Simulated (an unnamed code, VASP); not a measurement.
**Cross-check of Ti12Al10O39 (partly crystallised 71TiO2-29Al2O3 (mol %)) between VASP and the unnamed code**

One calculation is typed for both programs; each brings its own data sets. How far apart do they land? Of the first pair: The structure shown is the start of the unnamed-code relaxation below; VASP solves that cell, so the two are compared at the walk's first step.

Calculated with the unnamed code; plane waves, with VASP 6.6.1 beside it; r2SCAN.

**1. Set-up**

The cell holds 122 atoms: 24 Ti, 20 Al and 78 O. Cell: a = 11.191 Å, b = 11.191 Å, c = 11.191 Å, α = 90.0°, β = 90.0°, γ = 90.0°. As first built, before any earlier steps moved the atoms or strained the cell (in the runner's words): 122 atoms (24 Ti, 20 Al, 78 O) placed at random at 3.34 g/cm^3, melted at 4000 K for 10 ps at fixed volume with the Morse and Coulomb pair potential with partial charges (Pedone, Malavasi, Menziani, Cormack and Segre, J. Phys. Chem. B 110, 11780 (2006)). Quenched from 4000 K to 300 K at 6 K/ps and fixed volume, held 10 ps at zero pressure, then minimised at fixed cell.

**2. The unnamed code: relaxation, r2SCAN**

The unnamed code runs on its PAW soft_1 files.

The two programs are compared at the cell with which this relaxation starts, whose forces are those of its first step.

The input, input.yaml:

```yaml
crystal:
  lattice:
    - [11.19122, 0.0, 0.0]
    - [0.0, 11.19122, 0.0]
    - [0.0, 0.0, 11.19122]
  atoms:
    - { symbol: Ti, position: [0.65461, 0.2458, 0.03459] }
    - { symbol: Ti, position: [0.00455, 0.90376, 0.35588] }
    - { symbol: Ti, position: [0.58685, 0.30479, 0.31329] }
    - { symbol: Ti, position: [0.85005, 0.47407, 0.61641] }
    - { symbol: Ti, position: [0.75256, 0.06411, 0.362] }
    - { symbol: Ti, position: [0.12878, 0.85713, 0.82766] }
    - { symbol: Ti, position: [0.37521, 0.89144, 0.49004] }
    - { symbol: Ti, position: [0.26393, 0.5962, 0.86439] }
    - { symbol: Ti, position: [0.95645, 0.29091, 0.10909] }
    - { symbol: Ti, position: [0.34406, 0.64791, 0.16625] }
    - { symbol: Ti, position: [0.01671, 0.15112, 0.88042] }
    - { symbol: Ti, position: [0.09739, 0.78005, 0.13681] }
    - { symbol: Ti, position: [0.14998, 0.41822, 0.51827] }
    - { symbol: Ti, position: [0.45888, 0.89956, 0.84228] }
    - { symbol: Ti, position: [0.3245, 0.18599, 0.91223] }
    - { symbol: Ti, position: [0.77862, 0.96558, 0.87158] }
    - { symbol: Ti, position: [0.11767, 0.1236, 0.55578] }
    - { symbol: Ti, position: [0.59284, 0.27847, 0.62712] }
    - { symbol: Ti, position: [0.82988, 0.15347, 0.65114] }
    - { symbol: Ti, position: [0.58635, 0.66919, 0.6768] }
    - { symbol: Ti, position: [0.88373, 0.82392, 0.6356] }
    - { symbol: Ti, position: [0.99239, 0.47081, 0.88848] }
    - { symbol: Ti, position: [0.61623, 0.61589, 0.06745] }
    - { symbol: Ti, position: [0.42349, 0.55125, 0.43584] }
    - { symbol: Al, position: [0.87786, 0.31384, 0.39408] }
    - { symbol: Al, position: [0.81262, 0.87318, 0.1515] }
    - { symbol: Al, position: [0.84379, 0.66953, 0.44483] }
    - { symbol: Al, position: [0.35061, 0.38624, 0.68531] }
    - { symbol: Al, position: [0.79306, 0.68284, 0.86995] }
    - { symbol: Al, position: [0.10449, 0.60353, 0.34881] }
[... 86 atom lines left out ...]
    - { symbol: O, position: [0.09874, 0.7924, 0.97671] }
    - { symbol: O, position: [0.20169, 0.14027, 0.25181] }
    - { symbol: O, position: [0.0611, 0.01459, 0.45299] }
    - { symbol: O, position: [0.54342, 0.48407, 0.34373] }
    - { symbol: O, position: [0.49792, 0.75419, 0.77907] }
    - { symbol: O, position: [0.04484, 0.99281, 0.84899] }
kpoints:
  mp_grid: { grid: [1, 1, 1] }
hamiltonian:
  xc: r2scan
  pseudopotentials: { kind: paw, paw: { folder: soft_1 } }
scf:
  occupations: { method: fixed }
output:
  forces: true
relax:
  f_tol: 0.05
  max_steps: 120
```

Command:

```bash
$ dft run input.yaml --threads 4 --pin off --max-ram 15872MiB --backend cpu --events-out ev --progress --plain --runs-dir out
```

Numbers of over 12 decimals in the logs are rounded to 6 here.

Output:

```text
Engine: dft, aarch64-unknown-linux-gnu
Pseudopotentials: kind: paw
Pseudopotential: Ti, paw, valence charge 12, recommended cutoff 500 eV (meta_gga), soft_1/Ti.paw
Pseudopotential: Al, paw, valence charge 3, recommended cutoff 500 eV (meta_gga), soft_1/Al.paw
Pseudopotential: O, paw, valence charge 6, recommended cutoff 500 eV (meta_gga), soft_1/O.paw
Functional definition: r2SCAN
  parameter k0 = 0.174
  parameter k1 = 0.065
  parameter a1 = 4.9479
  exchange = r2scan_x(k0 = k0, k1 = k1, a1 = a1)
  correlation = r2scan_c
Crystal: 122 atoms, lattice volume = 1401.626 Å³
Basis set: ecut = 500 eV, 35585 PW (Γ), exchange–correlation on 360×360×360 points (64 copies of the dense FFT grid, shifted against one another)
Bands: 530, of which v1, the nominal top of the filled ones, is band 408 counted from 1 (407 counted from 0)
Symmetry: 1 space group operations
Space group: P1 (ITA 1), of the structure as read, at distance tolerance 1.1e-4 Å
k-points: 1
Non-local potential: Ti, projectors of the file, l = 0: 3, l = 1: 2, l = 2: 3, l = 3: 1
Non-local potential: Al, projectors of the file, l = 0: 2, l = 1: 2, l = 2: 1
Non-local potential: O, projectors of the file, l = 0: 2, l = 1: 2, l = 2: 1
PAW form: soft (Blöchl's): semilocal exchange-correlation on the pseudo side does not see the compensation charge
PAW frozen core: Ti, regenerated for the run's functional (the file was generated under x = pbe(κ = 0.804, μ = 0.219515), c = pbe(β = 0.066725))
PAW frozen core: Al, regenerated for the run's functional (the file was generated under x = pbe(κ = 0.804, μ = 0.219515), c = pbe(β = 0.066725))
PAW frozen core: O, regenerated for the run's functional (the file was generated under x = pbe(κ = 0.804, μ = 0.219515), c = pbe(β = 0.066725))
PAW one-centre angular grid: Ti, 590 points (default); XC on 160 Gauss nodes
PAW one-centre angular grid: Al, 302 points (default); XC on 160 Gauss nodes
PAW one-centre angular grid: O, 302 points (default); XC on 160 Gauss nodes
Initial density: superposition of atomic densities (chi_scale 0.1, normalization cell, long waves kept (reshape's long-wave potential 0.60 eV rms))
Initial wavefunctions: pseudopotential atomic-orbital guess
Functional: x = r2scan, c = r2scan; τ floored in thin density (d = 2e-4 eV/Å³)
SCF iter   1: F=—  HF=-115464.802938 eV  |F-HF|=—  |Δ(HF+E_count)|=         —  Δρ=8.68e-2  dr2=1.36e2  dr2_τ=1.45e1  ethr=3.10e-3  ⟨swp⟩=4.0  Hψ=1431  notcnv=0  defer=116
preconditioner: auto → Resta (q_TF=auto, 2.493 Å⁻¹)  ε∞=5.8  [insulator: Δε(μ)=1.299 eV  Ē_g=11.322 eV  n_scr=364 (ndim 8)  ℏωp=24.8 eV  f_vac=0.004  ε∞_Penn≈5.8]
SCF iter   2: F=—  HF=-115442.844233 eV  |F-HF|=—  |Δ(HF+E_count)|=    2.20e1  Δρ=4.19e-2  dr2=3.39e1  dr2_τ=2.08e0  ethr=3.10e-3  ⟨swp⟩=2.0  Hψ=863  notcnv=0  defer=115
SCF iter   3: F=—  HF=-115443.271870 eV  |F-HF|=—  |Δ(HF+E_count)|=   4.28e-1  Δρ=2.63e-2  dr2=1.14e1  dr2_τ=9.18e-1  ethr=3.10e-3  ⟨swp⟩=4.0  Hψ=669  notcnv=0  defer=118
SCF iter   4: F=—  HF=-115441.995466 eV  |F-HF|=—  |Δ(HF+E_count)|=    1.28e0  Δρ=1.06e-2  dr2=1.22e0  dr2_τ=1.36e-1  ethr=1.40e-3  ⟨swp⟩=2.0  Hψ=790  notcnv=0  defer=118
SCF iter   5: F=—  HF=-115442.004410 eV  |F-HF|=—  |Δ(HF+E_count)|=   8.94e-3  Δρ=3.74e-3  dr2=2.16e-1  dr2_τ=2.37e-2  ethr=1.49e-4  ⟨swp⟩=3.0  Hψ=684  notcnv=0  defer=120
SCF iter   6: F=—  HF=-115442.001426 eV  |F-HF|=—  |Δ(HF+E_count)|=   2.98e-3  Δρ=1.68e-3  dr2=4.81e-2  dr2_τ=3.59e-3  ethr=2.65e-5  ⟨swp⟩=3.0  Hψ=819  notcnv=0  defer=120
SCF iter   7: F=—  HF=-115442.010764 eV  |F-HF|=—  |Δ(HF+E_count)|=   9.34e-3  Δρ=9.95e-4  dr2=1.51e-2  dr2_τ=1.37e-3  ethr=5.89e-6  ⟨swp⟩=2.0  Hψ=930  notcnv=0  defer=120
SCF iter   8: F=—  HF=-115442.010514 eV  |F-HF|=—  |Δ(HF+E_count)|=   2.50e-4  Δρ=3.17e-4  dr2=1.63e-3  dr2_τ=1.44e-4  ethr=1.85e-6  ⟨swp⟩=3.0  Hψ=813  notcnv=0  defer=120
SCF iter   9: F=—  HF=-115442.010710 eV  |F-HF|=—  |Δ(HF+E_count)|=   1.95e-4  Δρ=1.71e-4  dr2=4.78e-4  dr2_τ=4.21e-5  ethr=2.00e-7  ⟨swp⟩=2.0  Hψ=726  notcnv=0  defer=120
SCF iter  10: F=—  HF=-115442.010708 eV  |F-HF|=—  |Δ(HF+E_count)|=   1.76e-6  Δρ=7.46e-5  dr2=9.58e-5  dr2_τ=7.48e-6  ethr=5.86e-8  ⟨swp⟩=2.0  Hψ=723  notcnv=0  defer=120
SCF iter  11: F=-115442.010710 eV  HF=-115442.010722 eV  |F-HF|=1.20e-5  |Δ(HF+E_count)|=   1.39e-5  Δρ=3.89e-5  dr2=2.61e-5  dr2_τ=2.08e-6  ethr=7.66e-9  ⟨swp⟩=3.0  Hψ=1346  notcnv=0
SCF 1 converged in 11 iterations: F = -115442.010710 eV  dr2 = 2.61e-5
  greatest PAW one-centre occupation: 1.001 electrons in one spin orbital (limit 2), on the Ti atom at site 17 (counted from 0), in its partial waves of l = 1
relax step   1: F+E_penalty+E_count = -115442.01070990 eV  Δ(F+E_penalty+E_count) = +0.000e0 eV  max|allowed force component| = 1.992e0 eV/Å  Δτ_max = 0.0000 Å  (11 SCF iters, dr2 threshold 6.25e-5 eV, accepted)
[...]
- { symbol: Ti, position: [0.795631, 0.957692, 0.853115] }
    - { symbol: Ti, position: [0.110792, 0.124989, 0.565509] }
    - { symbol: Ti, position: [0.588407, 0.279362, 0.630745] }
    - { symbol: Ti, position: [0.822902, 0.164164, 0.668890] }
    - { symbol: Ti, position: [0.589917, 0.669258, 0.670908] }
    - { symbol: Ti, position: [0.894825, 0.819710, 0.635124] }
    - { symbol: Ti, position: [0.983077, 0.471925, 0.904742] }
    - { symbol: Ti, position: [0.612442, 0.606520, 0.065848] }
    - { symbol: Ti, position: [0.415103, 0.551299, 0.433736] }
    - { symbol: Al, position: [0.876938, 0.317989, 0.402604] }
    - { symbol: Al, position: [0.818473, 0.881270, 0.150696] }
    - { symbol: Al, position: [0.854680, 0.665580, 0.439635] }
    - { symbol: Al, position: [0.349512, 0.380034, 0.672775] }
    - { symbol: Al, position: [0.785382, 0.669072, 0.868138] }
    - { symbol: Al, position: [0.119730, 0.602906, 0.342415] }
    - { symbol: Al, position: [0.403429, 0.338364, 0.154535] }
    - { symbol: Al, position: [0.693419, 0.534403, 0.336699] }
    - { symbol: Al, position: [0.132266, 0.078745, 0.129174] }
    - { symbol: Al, position: [0.564262, 0.981424, 0.118571] }
    - { symbol: Al, position: [0.155453, 0.718760, 0.604676] }
    - { symbol: Al, position: [0.152026, 0.463639, 0.110526] }
    - { symbol: Al, position: [0.649964, 0.955648, 0.629805] }
    - { symbol: Al, position: [0.500737, 0.414038, 0.846644] }
    - { symbol: Al, position: [0.893213, 0.592316, 0.161838] }
    - { symbol: Al, position: [0.386952, 0.085508, 0.658695] }
    - { symbol: Al, position: [0.630999, 0.828869, 0.351549] }
    - { symbol: Al, position: [0.355406, 0.111479, 0.301261] }
    - { symbol: Al, position: [0.340945, 0.930783, 0.088544] }
    - { symbol: Al, position: [0.128784, 0.281622, 0.299742] }
    - { symbol: O, position: [0.358117, 0.035663, 0.437467] }
    - { symbol: O, position: [0.384768, 0.229918, 0.046950] }
    - { symbol: O, position: [0.140980, 0.251041, 0.462848] }
    - { symbol: O, position: [0.960884, 0.313632, 0.926121] }
    - { symbol: O, position: [0.186145, 0.375056, 0.664149] }
    - { symbol: O, position: [0.232457, 0.068055, 0.645471] }
    - { symbol: O, position: [0.864384, 0.975340, 0.276131] }
    - { symbol: O, position: [0.416560, 0.258164, 0.293261] }
    - { symbol: O, position: [0.670527, 0.954387, 0.451545] }
    - { symbol: O, position: [0.658734, 0.148579, 0.287261] }
    - { symbol: O, position: [0.329706, 0.655752, 0.991700] }
    - { symbol: O, position: [0.749668, 0.377338, 0.327277] }
    - { symbol: O, position: [0.243459, 0.034306, 0.028791] }
    - { symbol: O, position: [0.316410, 0.468158, 0.139013] }
    - { symbol: O, position: [0.164911, 0.193105, 0.864601] }
    - { symbol: O, position: [0.138195, 0.309325, 0.138371] }
    - { symbol: O, position: [0.563589, 0.348403, 0.146997] }
    - { symbol: O, position: [0.137575, 0.615546, 0.171251] }
    - { symbol: O, position: [0.755450, 0.532307, 0.491679] }
    - { symbol: O, position: [0.372464, 0.313296, 0.829440] }
    - { symbol: O, position: [0.00655133, 0.134616, 0.050928] }
    - { symbol: O, position: [0.146069, 0.493815, 0.947284] }
    - { symbol: O, position: [0.490335, 0.640026, 0.546728] }
    - { symbol: O, position: [0.897486, 0.656601, 0.597441] }
[...]
- { symbol: O, position: [0.474478, 0.902266, 0.00531622] }
    - { symbol: O, position: [0.820027, 0.975006, 0.653034] }
    - { symbol: O, position: [0.102244, 0.785805, 0.975210] }
    - { symbol: O, position: [0.202918, 0.136150, 0.260938] }
    - { symbol: O, position: [0.062934, 0.00996012, 0.459004] }
    - { symbol: O, position: [0.541225, 0.484791, 0.345383] }
    - { symbol: O, position: [0.498734, 0.749514, 0.778841] }
    - { symbol: O, position: [0.027547, 0.983942, 0.849982] }
```

Elapsed: 9.8 min, on 4 threads of Arm Neoverse V1, shared host; peak memory 4.5 GiB.

**3. VASP: single point, r2SCAN, start cell, pair 1**

The same cell, functional and mesh now go to VASP, with its own data sets.

Lines of VASP's logs that name or quote its potential files are left out.

The input, INCAR:

```
SYSTEM = Ti12Al10O39
PREC = Accurate
ENCUT = 580
EDIFF = 1E-06
NELM = 120
ISMEAR = 0
SIGMA = 0.01
LREAL = Auto
ALGO = Normal
METAGGA = R2SCAN
LASPH = .TRUE.
NBANDS = 493
LORBIT = 11
LWAVE = .FALSE.
LCHARG = .FALSE.
ISIF = 2
GGA_COMPAT = .FALSE.
EFERMI = MIDGAP
LMIXTAU = .TRUE.
```

The input, POSCAR:

```
Ti12Al10O39
1.0
   11.1912200000      0.0000000000      0.0000000000
    0.0000000000     11.1912200000      0.0000000000
    0.0000000000      0.0000000000     11.1912200000
Ti Al O
24 20 78
Direct
    0.6546113829      0.2457998324      0.0345896158
    0.0045482083      0.9037620563      0.3558771966
    0.5868529079      0.3047925070      0.3132902400
    0.8500503073      0.4740680641      0.6164117942
    0.7525631701      0.0641127598      0.3619980663
    0.1287795254      0.8571272837      0.8276577531
    0.3752137837      0.8914398966      0.4900359389
    0.2639301166      0.5961995207      0.8643919072
    0.9564462141      0.2909066214      0.1090855153
    0.3440643647      0.6479097006      0.1662463967
    0.0167095276      0.1511184661      0.8804223311
    0.0973888459      0.7800490027      0.1368126085
    0.1499836479      0.4182207123      0.5182723599
    0.4588775844      0.8995623355      0.8422763559
    0.3245043883      0.1859940203      0.9122329826
    0.7786193105      0.9655783730      0.8715761106
    0.1176726041      0.1235968911      0.5557839092
    0.5928397440      0.2784682993      0.6271166146
    0.8298827116      0.1534685226      0.6511443793
    0.5863525156      0.6691942433      0.6767984188
    0.8837284943      0.8239226822      0.6355964765
    0.9923940375      0.4708065787      0.8884822209
    0.6162330827      0.6158935308      0.0674457298
    0.4234927023      0.5512535720      0.4358416687
    0.8778578207      0.3138442458      0.3940767852
    0.8126191782      0.8731755787      0.1515026959
    0.8437864683      0.6695337952      0.4448308585
    0.3506141422      0.3862402848      0.6853140230
    0.7930592018      0.6828388683      0.8699498357
    0.1044926290      0.6035266932      0.3488091557
[... 86 atom lines left out ...]
    0.0987381179      0.7923979691      0.9767121011
    0.2016938278      0.1402706765      0.2518134752
    0.0611014706      0.0145917961      0.4529890396
    0.5434170716      0.4840669739      0.3437337484
    0.4979171172      0.7541894449      0.7790660893
    0.0448387218      0.9928140096      0.8489869737
```

The input, KPOINTS:

```
Automatic mesh
0
Gamma
1 1 1
0 0 0
```

The projector-augmented-wave data sets are Ti_sv, Al and O (PBE family, release 64).

Command:

```bash
$ export OMP_NUM_THREADS=3
$ mpirun -np 1 vasp_gam
```

Output:

```text
[banner, memory and clock lines left out]
running    1 mpi-ranks, on    1 nodes
[...]
Offloading initialized ...    1 GPUs detected
[...]
|                                                                             |
|               ----> ADVICE to this user running VASP <----                  |
|                                                                             |
|     You enforced a specific xc type in the INCAR file but a different       |
|     [... a line on the potential file left out ...]
|     I HOPE YOU KNOW WHAT YOU ARE DOING!                                     |
|                                                                             |

 LDA part: xc-table for (None), standard interpolation
 POSCAR, INCAR and KPOINTS ok, starting setup
[...]
entering main loop
       N       E                     dE             d eps       ncg     rms          rms(c)
DAV:   1     0.150643961062E+05    0.15064E+05   -0.48597E+05   994   0.215E+03
DAV:   2     0.193557012067E+04   -0.13129E+05   -0.12443E+05  1002   0.634E+02
DAV:   3    -0.140061583359E+04   -0.33362E+04   -0.31410E+04  1146   0.283E+02
DAV:   4    -0.176424376886E+04   -0.36363E+03   -0.36168E+03  1332   0.102E+02
[...]
DAV:  19    -0.129578349330E+04   -0.29137E-05   -0.31733E-06   836   0.416E-03    0.316E-03
DAV:  20    -0.129578349530E+04   -0.20038E-05   -0.70673E-07   604   0.241E-03    0.156E-03
DAV:  21    -0.129578349558E+04   -0.27368E-06   -0.51409E-07   580   0.170E-03
   1 F= -.12957835E+04 E0= -.12957835E+04  d E =0.000000E+00
```

From OUTCAR (step 3):

```text
  Total       33.4166733     37.2078636     41.1917127      2.6049671     -8.9424067      2.5297894
  in kB       38.1980766     42.5317270     47.0856025      2.9776972    -10.2219253      2.8917627
  external PRESSURE =      42.6051354 kB  Pullay stress =       0.0000000 kB

 POSITION                                       TOTAL-FORCE (eV/Angst)
 -----------------------------------------------------------------------------------
      7.32590      2.75080      0.38710        -1.459372      0.355702     -0.547007
      0.05090     10.11420      3.98270         0.163223     -1.104481      0.470768
      6.56760      3.41100      3.50610         0.906611     -0.304021      0.156983
      9.51310      5.30540      6.89840        -0.886104     -0.552382     -1.392170
      8.42210      0.71750      4.05120         0.028944      0.738753      0.761128
      1.44120      9.59230      9.26250         0.745591     -0.486665      0.075055
[...]
6.88460      1.04600      0.43580         0.460594     -0.559052     -0.687838
      7.95620      7.86090      4.03190        -0.111679     -0.722849     -0.088240
      3.05440      8.99660      1.81220        -0.328920     -0.550230      0.479656
     11.11960      1.85330      7.29490         0.187752      0.330152      1.005308
      9.13080     10.56060      0.23990         0.103936      0.796009     -0.682954
      0.80510     10.46000      2.21050        -0.367211      0.610788     -0.252548
      6.20060      5.78030     10.76240        -0.227936      0.306810      0.051431
[...]
-----------------------------------------------------------------------------------
    total drift:                               -0.010822      0.019134      0.014682

  FREE ENERGIE OF THE ION-ELECTRON SYSTEM (eV)
  ---------------------------------------------------
  free  energy   TOTEN  =     -1295.7834955762 eV

  energy  without entropy=    -1295.7834955762  energy(sigma->0) =    -1295.78349558

[... 3 further parts left out ...]
[key lines of the parts left out:]
E-fermi :   4.4770
```

The run ends at a pressure of 4.26 GPa, with forces up to 2.4 eV/Å.

**4. Side by side**

Known differences besides the potentials themselves: VASP keeps PBE cores, the unnamed code makes them for the functional; fixed occupations in the unnamed code, narrow Gaussian smearing in VASP; the cutoff is 500 eV in the unnamed code and 580 eV in VASP (PREC = Accurate, projectors in real space); in our runs with r2SCAN, forces from VASP's data set Ti_sv part from the unnamed code's all-electron ones, so neither program is the reference here. Total energies have different zeros and are not compared.

Forces on 10 of the 122 atoms, those with the largest forces and the largest differences (eV/Å; atoms numbered as in POSCAR):

```tsv
atom	unnamed code x, y, z	VASP x, y, z
Ti20	1.810, 1.356, 0.499	1.808, 1.274, 0.480
Ti23	0.617, -1.006, -1.454	0.630, -1.045, -1.416
Al26	0.138, -0.682, 1.877	0.135, -0.676, 1.920
O49	-0.384, -0.173, -0.410	-0.354, -0.209, -0.260
O51	0.610, -0.965, -1.992	0.620, -1.015, -2.074
O59	-1.897, 0.210, -0.755	-1.899, 0.250, -0.792
O74	1.257, -0.475, -0.439	1.374, -0.577, -0.548
O83	-0.972, 1.578, 0.310	-1.021, 1.697, 0.355
O85	0.246, 0.004, -0.477	0.206, 0.066, -0.617
O88	-1.242, 1.181, 1.301	-1.192, 1.243, 1.375
```

The forces differ by 48 meV/Å r.m.s., which is 7.6 % of the r.m.s. force of 0.638 eV/Å (both taken over all components).

**5. The unnamed code: relaxation, r2SCAN**

This run makes the geometry at which the two programs are then compared.

The structure compared here is the end of the unnamed-code relaxation.

This is the run of step 2 again, met here at its other cell.

[end of part 1 of 2]

[Lines on the potential files, build, host, timing and source positions are cut from VASP's logs without a mark.]

[Logs are printed without paths, hosts, clocks, repeated set-up lines and the standing remarks that a program may print on its own settings, such as how far it seeks lower states.]

[Hosts, paths, dates, database ids (printed as entryN), source tags and the programs' standing remarks are cut or masked in the printed files.]

[VASP runs that did not converge can be left out without a line of their own.]
